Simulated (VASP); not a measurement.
# PmSe (Fm-3m) in VASP: a series of runs

One crystal, PmSe, is run at these levels: r2SCAN; tasks: equation of state.

All numbers are computed with VASP 6.6.1; they aren't measurements. Logs are shortened: lines on timing, memory, paths and dates and some standing lists are left out, and cuts for length are marked.

## Step 1: The crystal as given

Symmetry: Fm-3m, No. 225, cubic system. The conventional cell has a = 5.921 Å, b = 5.921 Å, c = 5.921 Å, α = 90.00°, β = 90.00°, γ = 90.00°. Around Pm (site symmetry m-3m) lie 6 Se at 2.96 Å. Around Se (site symmetry m-3m) lie 6 Pm at 2.96 Å.

The cell comes from a database or a generator and needn't be the stable form of this composition.

## Step 2: Equation of state, r2SCAN, collinear spin, ferromagnetic start, 24.39 Å³/atom (volume scaled by 0.94)

INCAR reads:

```
SYSTEM = PmSe
  PREC = Accurate
  ENCUT = 520
  EDIFF = 1E-6
  ISMEAR = -1
  SIGMA = 0.05
  LREAL = .FALSE.
  LASPH = .TRUE.
  NELM = 120
  ALGO = Normal
  ISIF = 2
  LWAVE = .FALSE.
  LCHARG = .FALSE.
  ISPIN = 2
  MAGMOM = 4 0
  LORBIT = 11
  LMAXMIX = 6
  METAGGA = R2SCAN
  LMIXTAU = .TRUE.
```

KPOINTS reads:

```
Automatic mesh
0
G
  8 8 8
  0 0 0
```

POSCAR reads:

```
PmSe
1.0
    0.0000000000      2.9001032910      2.9001032910
    2.9001032910      0.0000000000      2.9001032910
    2.9001032910      2.9001032910      0.0000000000
Pm Se
1 1
Direct
    0.0000000000      0.0000000000      0.0000000000
    0.5000000000      0.5000000000      0.5000000000
```

Potentials or basis: VASP PAW PBE potentials, release 64 (Pm, Se).

The run is started by

```sh
$ cat potpaw_PBE.64/Pm/POTCAR potpaw_PBE.64/Se/POTCAR > POTCAR
$ mpirun -np 1 vasp_std > vasp.out
```

OUTCAR:

```text
SYSTEM = PmSe
   PREC = Accurate
   ENCUT = 520
   EDIFF = 1E-6
   ISMEAR = -1
   LREAL = .FALSE.
   LASPH = .TRUE.
   NELM = 120
   ISIF = 2
   ISPIN = 2
   LORBIT = 11
   METAGGA = R2SCAN

 Found     29 irreducible k-points:

 Following reciprocal coordinates:
            Coordinates               Weight
  0.000000  0.000000  0.000000      1.000000
  0.125000  0.000000  0.000000      8.000000
  0.250000  0.000000  0.000000      8.000000
  0.375000  0.000000  0.000000      8.000000
  0.500000  0.000000  0.000000      4.000000
  0.125000  0.125000  0.000000      6.000000
   k-points           NKPTS =     29   k-points in BZ     NKDIM =     29   number of bands    NBANDS=     16
   number of dos      NEDOS =    301   number of ions     NIONS =      2
   total plane-waves  NPLWV =  32768
   dimension x,y,z NGX =    32 NGY =   32 NGZ =   32
   dimension x,y,z NGXF=    64 NGYF=   64 NGZF=   64
   ions per type =               1   1
   NGX,Y,Z   is equivalent  to a cutoff of  12.97, 12.97, 12.97 a.u.
   NGXF,Y,Z  is equivalent  to a cutoff of  25.94, 25.94, 25.94 a.u.
 SYSTEM =  PmSe
   PREC   = accura    normal or accurate (medium, high low for compatibility)
   ISTART =      0    job   : 0-new  1-cont  2-samecut
   ICHARG =      2    charge: 1-file 2-atom 10-const
   ISPIN  =      2    spin polarized calculation?
   LNONCOLLINEAR =      F non collinear calculations
   LSORBIT =      F    spin-orbit coupling
   LASPH  =      T    aspherical Exc in radial PAW
   ENCUT  =  520.0 eV  38.22 Ry    6.18 a.u.   7.63  7.63  7.63*2*pi/ulx,y,z
   NELM   =    120;   NELMIN=  2; NELMDL= -5     # of ELM steps
   EDIFF  = 0.1E-05   stopping-criterion for ELM
   LREAL  =      F    real-space projection
[... 7 lines left out ...]
   TEBEG  =    0.0;   TEEND  =   0.0 temperature during run
   PSTRESS=    0.0 pullay stress
   NELECT =      21.0000    total number of electrons
   NUPDOWN=      -1.0000    fix difference up-down
   EMIN   =  10.00;   EMAX   =-10.00  energy-range for DOS
   EFERMI =   0.00;   METHOD = LEGACY
   ISMEAR =    -1;   SIGMA  =   0.05  broadening in eV -4-tet -1-fermi 0-gaus
   EFERMI_NEDOS =   21; number of points for ismear=-14 and -15
   IALGO  =     38    algorithm
   IMIX   =      4    mixing-type and parameters
     AMIX     =   0.40;   BMIX     =  1.00
     AMIX_MAG =   1.60;   BMIX_MAG =  1.00
  volume/ion in A,a.u.               =      24.39       164.60
  Fermi-wavevector in a.u.,A,eV,Ry     =   1.236112  2.335913 20.789331  1.527973
  Thomas-Fermi vector in A             =   2.370734
   LORBIT       =     11    0 simple, 1 ext, 2 COOP (PROOUT), +10 PAW based schemes
   METAGGA = R2SCAN    functional components
   LHFCALC =     F    Hartree Fock is set to
   AEXX    =    0.0000 exact exchange contribution
   IVDW    =     0    specifies the selected vdW correction
   LEPSILON=     F    determine dielectric tensor
   LRPA    =     F    only Hartree local field effects (RPA)
 spin polarized calculation
  energy-cutoff  :      520.00
  volume of cell :       48.78
 maximum number of plane-waves:      1363
 NGX is ok and might be reduce to    32
   NGX = 15   NGY = 15   NGZ = 15

 number of electron      21.0000005 magnetization       4.7149791

 Free energy of the ion-electron system (eV)
  ---------------------------------------------------
  ext. energy  EPLUGINS =         0.00000000
  ---------------------------------------------------
  free energy    TOTEN  =       -53.31629652 eV

  energy without entropy =      -53.25586327  energy(sigma->0) =      -53.28607989

 E-fermi :   7.2921     XC(G=0): -10.9301

 val. band max:        7.2897009278   @ k =   0.5000   0.0000   0.0000
 cond. band min:       7.2973195346   @ k =   0.5000   0.1250   0.0000
 fundamental gap:      0.0076186067
 Fermi energy:         7.2921443872

 spin component 1

 k-point     1 :       0.0000    0.0000    0.0000
  band No.  band energies     occupation
      1     -33.0469      1.00000
      2     -12.8328      1.00000
[... 66 lines left out ...]
  band No.  band energies     occupation
      1     -30.6750      1.00000
      2     -11.1733      1.00000
      3     -11.1733      1.00000
      4     -11.1732      1.00000
      5      -7.6898      1.00000
      6       4.4558      1.00000
[... 8 lines left out ...]
     15       9.9737      0.00000
     16      11.3358      0.00000

 k-point     2 :       0.1250    0.0000    0.0000
  band No.  band energies     occupation
      1     -30.6684      1.00000
      2     -11.3602      1.00000
      3     -11.1779      1.00000
      4     -11.1778      1.00000
      5      -7.4264      1.00000
      6       3.7999      1.00000
[... 8 lines left out ...]
     15      10.6821      0.00000
     16      11.4300      0.00000

 k-point     3 :       0.2500    0.0000    0.0000
  band No.  band energies     occupation
      1     -30.6524      1.00000
      2     -11.7377      1.00000
      3     -11.1888      1.00000
      4     -11.1887      1.00000
      5      -6.8491      1.00000
      6       2.6055      1.00000
[... 8 lines left out ...]
     15      11.2908      0.00000
     16      11.5086      0.00000

 k-point     4 :       0.3750    0.0000    0.0000
  band No.  band energies     occupation
      1     -30.6363      1.00000
      2     -12.0505      1.00000
      3     -11.1995      1.00000
      4     -11.1994      1.00000
      5      -6.3085      1.00000
      6       1.6483      1.00000
[... 8 lines left out ...]
     15      11.4228      0.00000
     16      11.5144      0.00000

 k-point     5 :       0.5000    0.0000    0.0000
  band No.  band energies     occupation
      1     -30.6296      1.00000
      2     -12.1672      1.00000
      3     -11.2039      1.00000
      4     -11.2038      1.00000
      5      -6.0865      1.00000
      6       1.2850      1.00000
[... 8 lines left out ...]
     15      11.5168      0.00000
     16      11.6021      0.00000

 k-point     6 :       0.1250    0.1250    0.0000
  band No.  band energies     occupation
      1     -30.6662      1.00000
      2     -11.3575      1.00000
      3     -11.2042      1.00000
      4     -11.2042      1.00000
      5      -7.3769      1.00000
      6       3.3211      1.00000
[... 8 lines left out ...]
     15      10.9389      0.00000
     16      11.3836      0.00000

 [... further k-points ...]

------------------------ aborting loop because EDIFF is reached ----------------------------------------

  FORCE on cell =-STRESS in cart. coord.  units (eV):
  Direction    XX          YY          ZZ          XY          YZ          ZX
  --------------------------------------------------------------------------------------
  -------------------------------------------------------------------------------------
  Total        2.7182223      2.7182223      2.7182223     -0.0000000      0.0000000      0.0000000
  in kB       89.2740353     89.2740353     89.2740353     -0.0000000      0.0000000      0.0000000
  external PRESSURE =      89.2740353 kB  Pullay stress =       0.0000000 kB

 VOLUME and BASIS-vectors are now :
 -----------------------------------------------------------------------------
  energy-cutoff  :      520.00
  volume of cell :       48.78
      direct lattice vectors                 reciprocal lattice vectors
     0.000000000  2.900103291  2.900103291    -0.172407652  0.172407652  0.172407652
     2.900103291  0.000000000  2.900103291     0.172407652 -0.172407652  0.172407652
     2.900103291  2.900103291  0.000000000     0.172407652  0.172407652 -0.172407652

 POSITION                                       TOTAL-FORCE (eV/Angst)
 -----------------------------------------------------------------------------------
      0.00000      0.00000      0.00000         0.000000      0.000000      0.000000
      2.90010      2.90010      2.90010        -0.000000     -0.000000     -0.000000
 -----------------------------------------------------------------------------------
    total drift:                                0.000000     -0.000000     -0.000000

  FREE ENERGIE OF THE ION-ELECTRON SYSTEM (eV)
  ---------------------------------------------------
  free  energy   TOTEN  =       -53.3162965159 eV

  energy  without entropy=      -53.2558632733  energy(sigma->0) =      -53.28607989

 total charge

# of ion       s       p       d       f       tot
--------------------------------------------------
    1        2.015   5.581   0.464   4.402  12.461
    2        1.434   2.572   0.036   0.000   4.042
--------------------------------------------------
tot          3.449   8.153   0.500   4.402  16.504

 magnetization (x)

# of ion       s       p       d       f       tot
--------------------------------------------------
    1       -0.031   0.004   0.093   4.344   4.408
    2       -0.008  -0.069   0.014   0.000  -0.062
--------------------------------------------------
tot         -0.039  -0.065   0.107   4.344   4.346
```

Run time: 2 min. Hardware: 1 thread of Intel Xeon Platinum 8559C (Emerald Rapids), shared host; peak memory 0.24 GiB.

What came out:

| Property | Result |
| --- | --- |
| Free energy | -53.3163 eV |
| Pressure | 8.9 GPa |
| Band gap on the k mesh | none (metal or under the smearing width) |
| Net moment | 4.71 μB per cell |
| Site moments | Pm +4.41; Se -0.06 μB |
| Valence electrons inside the program's atomic spheres | Pm 12.46; Se 4.04 |

Caveat: the magnetic or orbital state may not be the lowest; the PAW data sets were made with another functional, which shifts forces and pressure a little; spin-orbit coupling is left out, which moves the levels of the heavy elements; without U or exact exchange the f levels are misplaced, which can close gaps and shift moments and volumes.

## Step 3: Equation of state, r2SCAN, collinear spin, ferromagnetic start, 24.91 Å³/atom (volume scaled by 0.96)

INCAR reads:

```
PREC = Accurate ; ENCUT = 520
EDIFF = 1E-6 ; ISMEAR = -1
SIGMA = 0.05 ; LREAL = F
LASPH = T ; NELM = 100
ALGO = Normal ; ISIF = 2
LWAVE = F ; LCHARG = F
ISPIN = 2 ; MAGMOM = 4 0
LORBIT = 11 ; LMAXMIX = 6
METAGGA = R2SCAN ; LMIXTAU = T
```

KPOINTS reads:

```
Automatic mesh
0
Gamma
  8 8 8
```

POSCAR reads:

```
PmSe
1.0
    0.0000000000      2.9205272265      2.9205272265
    2.9205272265      0.0000000000      2.9205272265
    2.9205272265      2.9205272265      0.0000000000
Pm Se
1 1
Direct
    0.0000000000      0.0000000000      0.0000000000
    0.5000000000      0.5000000000      0.5000000000
```

Potentials or basis: VASP PAW PBE potentials, release 64 (Pm, Se).

The run is started by

```sh
$ cat potpaw_PBE.64/Pm/POTCAR potpaw_PBE.64/Se/POTCAR > POTCAR
$ mpirun -np 1 vasp_std > vasp.out
```

Wall time 2 min (1 thread of Intel Xeon Platinum 8559C (Emerald Rapids), shared host); peak memory 0.24 GiB.

The run converged. Its results:

```
Free energy                                           : -53.3677 eV
Pressure                                              : 7.0 GPa
Band gap on the k mesh                                : none (metal or under the smearing width)
Net moment                                            : 4.73 μB per cell
Site moments                                          : Pm +4.42; Se -0.06 μB
Valence electrons inside the program's atomic spheres : Pm 12.45; Se 4.03
```

Caveat: the magnetic or orbital state may not be the lowest; the PAW data sets were made with another functional, which shifts forces and pressure a little; spin-orbit coupling is left out, which moves the levels of the heavy elements; without U or exact exchange the f levels are misplaced, which can close gaps and shift moments and volumes.

## Step 4: Equation of state, r2SCAN, collinear spin, ferromagnetic start, 25.43 Å³/atom (volume scaled by 0.98)

INCAR reads:

```
  PREC = Accurate
  ENCUT = 520
  EDIFF = 1E-6
  ISMEAR = -1
  SIGMA = 0.05
  LREAL = F
  LASPH = T
  NELM = 100
  ALGO = Normal
  ISIF = 2
  LWAVE = F
  LCHARG = F
  ISPIN = 2
  MAGMOM = 4 0
  LORBIT = 11
  LMAXMIX = 6
  METAGGA = R2SCAN
  LMIXTAU = T
```

KPOINTS reads:

```
regular mesh
0
Gamma
  8 8 8
```

POSCAR reads:

```
PmSe
1.0
    0.0000000000      2.9406694301      2.9406694301
    2.9406694301      0.0000000000      2.9406694301
    2.9406694301      2.9406694301      0.0000000000
Pm Se
1 1
Direct
    0.0000000000      0.0000000000      0.0000000000
    0.5000000000      0.5000000000      0.5000000000
```

The run is started by

```sh
$ cat potpaw_PBE.64/Pm/POTCAR potpaw_PBE.64/Se/POTCAR > POTCAR
$ mpirun -np 1 vasp_std > vasp.out
```

It took 2.1 min on 1 thread of Intel Xeon Platinum 8559C (Emerald Rapids), shared host; peak memory 0.24 GiB.

It converged, with:

- Free energy: -53.4079 eV
- Pressure: 5.2 GPa
- Band gap on the k mesh: none (metal or under the smearing width)
- Net moment: 4.76 μB per cell
- Site moments: Pm +4.44; Se -0.06 μB
- Valence electrons inside the program's atomic spheres: Pm 12.44; Se 4.02

Caveat: the magnetic or orbital state may not be the lowest; the PAW data sets were made with another functional, which shifts forces and pressure a little; spin-orbit coupling is left out, which moves the levels of the heavy elements; without U or exact exchange the f levels are misplaced, which can close gaps and shift moments and volumes.

## Step 5: Equation of state, r2SCAN, collinear spin, ferromagnetic start, 26.47 Å³/atom (volume scaled by 1.02)

INCAR reads:

```
PREC = Accurate
ENCUT = 520
EDIFF = 1E-6
ISMEAR = -1
SIGMA = 0.05
LREAL = F
LASPH = T
NELM = 150
ALGO = Normal
ISIF = 2
LWAVE = F
LCHARG = F
ISPIN = 2
MAGMOM = 4 0
LORBIT = 11
LMAXMIX = 6
METAGGA = R2SCAN
LMIXTAU = T
```

KPOINTS reads:

```
Automatic mesh
0
Gamma
  8 8 8
```

POSCAR reads:

```
PmSe
1.0
    0.0000000000      2.9801462136      2.9801462136
    2.9801462136      0.0000000000      2.9801462136
    2.9801462136      2.9801462136      0.0000000000
Pm Se
1 1
Direct
    0.0000000000      0.0000000000      0.0000000000
    0.5000000000      0.5000000000      0.5000000000
```

The run is started by

```sh
$ cat potpaw_PBE.64/Pm/POTCAR potpaw_PBE.64/Se/POTCAR > POTCAR
$ mpirun -np 1 vasp_std > vasp.out
```

It took 2 min on 1 thread of Intel Xeon Platinum 8559C (Emerald Rapids), shared host; peak memory 0.25 GiB.

It converged, with:

* Free energy: -53.4592 eV
* Pressure: 2.6 GPa
* Band gap on the k mesh: none (metal or under the smearing width)
* Net moment: 4.80 μB per cell
* Site moments: Pm +4.47; Se -0.06 μB
* Valence electrons inside the program's atomic spheres: Pm 12.43; Se 4.00

Caveat: the magnetic or orbital state may not be the lowest; the PAW data sets were made with another functional, which shifts forces and pressure a little; spin-orbit coupling is left out, which moves the levels of the heavy elements; without U or exact exchange the f levels are misplaced, which can close gaps and shift moments and volumes.

## Step 6: Equation of state, r2SCAN, collinear spin, ferromagnetic start, 26.99 Å³/atom (volume scaled by 1.04)

INCAR reads:

```
SYSTEM = PmSe
ALGO = Normal ; EDIFF = 1E-7
ENCUT = 520 ; ISIF = 2
ISMEAR = -1 ; ISPIN = 2
LASPH = .True. ; LCHARG = .False.
LMAXMIX = 6 ; LMIXTAU = .True.
LORBIT = 11 ; LREAL = .False.
LWAVE = .False. ; MAGMOM = 4 0
METAGGA = R2SCAN ; NELM = 100
PREC = Accurate ; SIGMA = 0.05
```

KPOINTS reads:

```
k-points
0
Gamma
  8 8 8
  0 0 0
```

POSCAR reads:

```
PmSe
1.0
    0.0000000000      2.9994983547      2.9994983547
    2.9994983547      0.0000000000      2.9994983547
    2.9994983547      2.9994983547      0.0000000000
Pm Se
1 1
Direct
    0.0000000000      0.0000000000      0.0000000000
    0.5000000000      0.5000000000      0.5000000000
```

Potentials or basis: VASP PAW PBE potentials, release 64 (Pm, Se).

The run is started by

```sh
$ cat potpaw_PBE.64/Pm/POTCAR potpaw_PBE.64/Se/POTCAR > POTCAR
$ mpirun -np 1 vasp_std > vasp.out
```

Run time: 2.1 min. Hardware: 1 thread of Intel Xeon Platinum 8559C (Emerald Rapids), shared host; peak memory 0.25 GiB.

The run converged. Its results:

```yaml
Free_energy: -53.4722 eV
Pressure: 1.4 GPa
Band_gap_on_the_k_mesh: none (metal or under the smearing width)
Net_moment: 4.82 μB per cell
Site_moments: Pm +4.49; Se -0.06 μB
Valence_electrons_inside_the_program's_atomic_spheres: Pm 12.42; Se 3.99
```

Caveat: the magnetic or orbital state may not be the lowest; the PAW data sets were made with another functional, which shifts forces and pressure a little; spin-orbit coupling is left out, which moves the levels of the heavy elements; without U or exact exchange the f levels are misplaced, which can close gaps and shift moments and volumes.

## Step 7: Equation of state, r2SCAN, collinear spin, ferromagnetic start, 27.51 Å³/atom (volume scaled by 1.06)

INCAR reads:

```
PREC     = Accurate       # precision mode
ENCUT    = 520            # plane-wave cutoff, eV
EDIFF    = 1E-6           # SCF threshold, eV
ISMEAR   = -1             # smearing method
SIGMA    = 0.05           # smearing width, eV
LREAL    = False          # projectors in reciprocal space
LASPH    = True           # aspherical terms in the spheres
NELM     = 150            # most SCF steps
ALGO     = Normal         # electronic algorithm
ISIF     = 2              # what is computed and relaxed
LWAVE    = False          # write WAVECAR
LCHARG   = False          # write CHGCAR
ISPIN    = 2              # spin polarisation
MAGMOM   = 4 0            # initial moments
LORBIT   = 11             # projections on sites
LMAXMIX  = 6              # l up to which the mixer works
METAGGA  = R2SCAN         # meta-GGA
LMIXTAU  = True
```

KPOINTS reads:

```
regular mesh
0
Gamma
  8 8 8
```

POSCAR reads:

```
PmSe
1.0
    0.0000000000      3.0186039548      3.0186039548
    3.0186039548      0.0000000000      3.0186039548
    3.0186039548      3.0186039548      0.0000000000
Pm Se
1 1
Direct
    0.0000000000      0.0000000000      0.0000000000
    0.5000000000      0.5000000000      0.5000000000
```

The run is started by

```sh
$ cat potpaw_PBE.64/Pm/POTCAR potpaw_PBE.64/Se/POTCAR > POTCAR
$ mpirun -np 1 vasp_std > vasp.out
```

Wall time 1.9 min (1 thread of Intel Xeon Platinum 8559C (Emerald Rapids), shared host); peak memory 0.24 GiB.

It converged, with:

```yaml
Free_energy: -53.4779 eV
Pressure: 0.4 GPa
Band_gap_on_the_k_mesh: none (metal or under the smearing width)
Net_moment: 4.84 μB per cell
Site_moments: Pm +4.50; Se -0.06 μB
Valence_electrons_inside_the_program's_atomic_spheres: Pm 12.42; Se 3.98
```

Caveat: the magnetic or orbital state may not be the lowest; the PAW data sets were made with another functional, which shifts forces and pressure a little; spin-orbit coupling is left out, which moves the levels of the heavy elements; without U or exact exchange the f levels are misplaced, which can close gaps and shift moments and volumes.

## Step 8: Equation of state, r2SCAN, collinear spin, ferromagnetic start

No new run: the results of the series are fitted here.

Results:

```
Equilibrium volume : 27.69 Å³/atom (rough: see the caveat)
Bulk modulus       : 53 GPa (rough)
```

Energy against volume, from the lowest point:
```tsv
volume (Å³/atom)	energy (meV/atom)
24.392	80.78
24.911	55.09
25.430	35.00
25.949	19.92
26.467	9.33
26.986	2.82
27.505	0.00
```

Caveat: the magnetic or orbital state may not be the lowest; the minimum lies near or beyond the end of the volumes run; the PAW data sets were made with another functional, which shifts forces and pressure a little; spin-orbit coupling is left out, which moves the levels of the heavy elements; without U or exact exchange the f levels are misplaced, which can close gaps and shift moments and volumes.
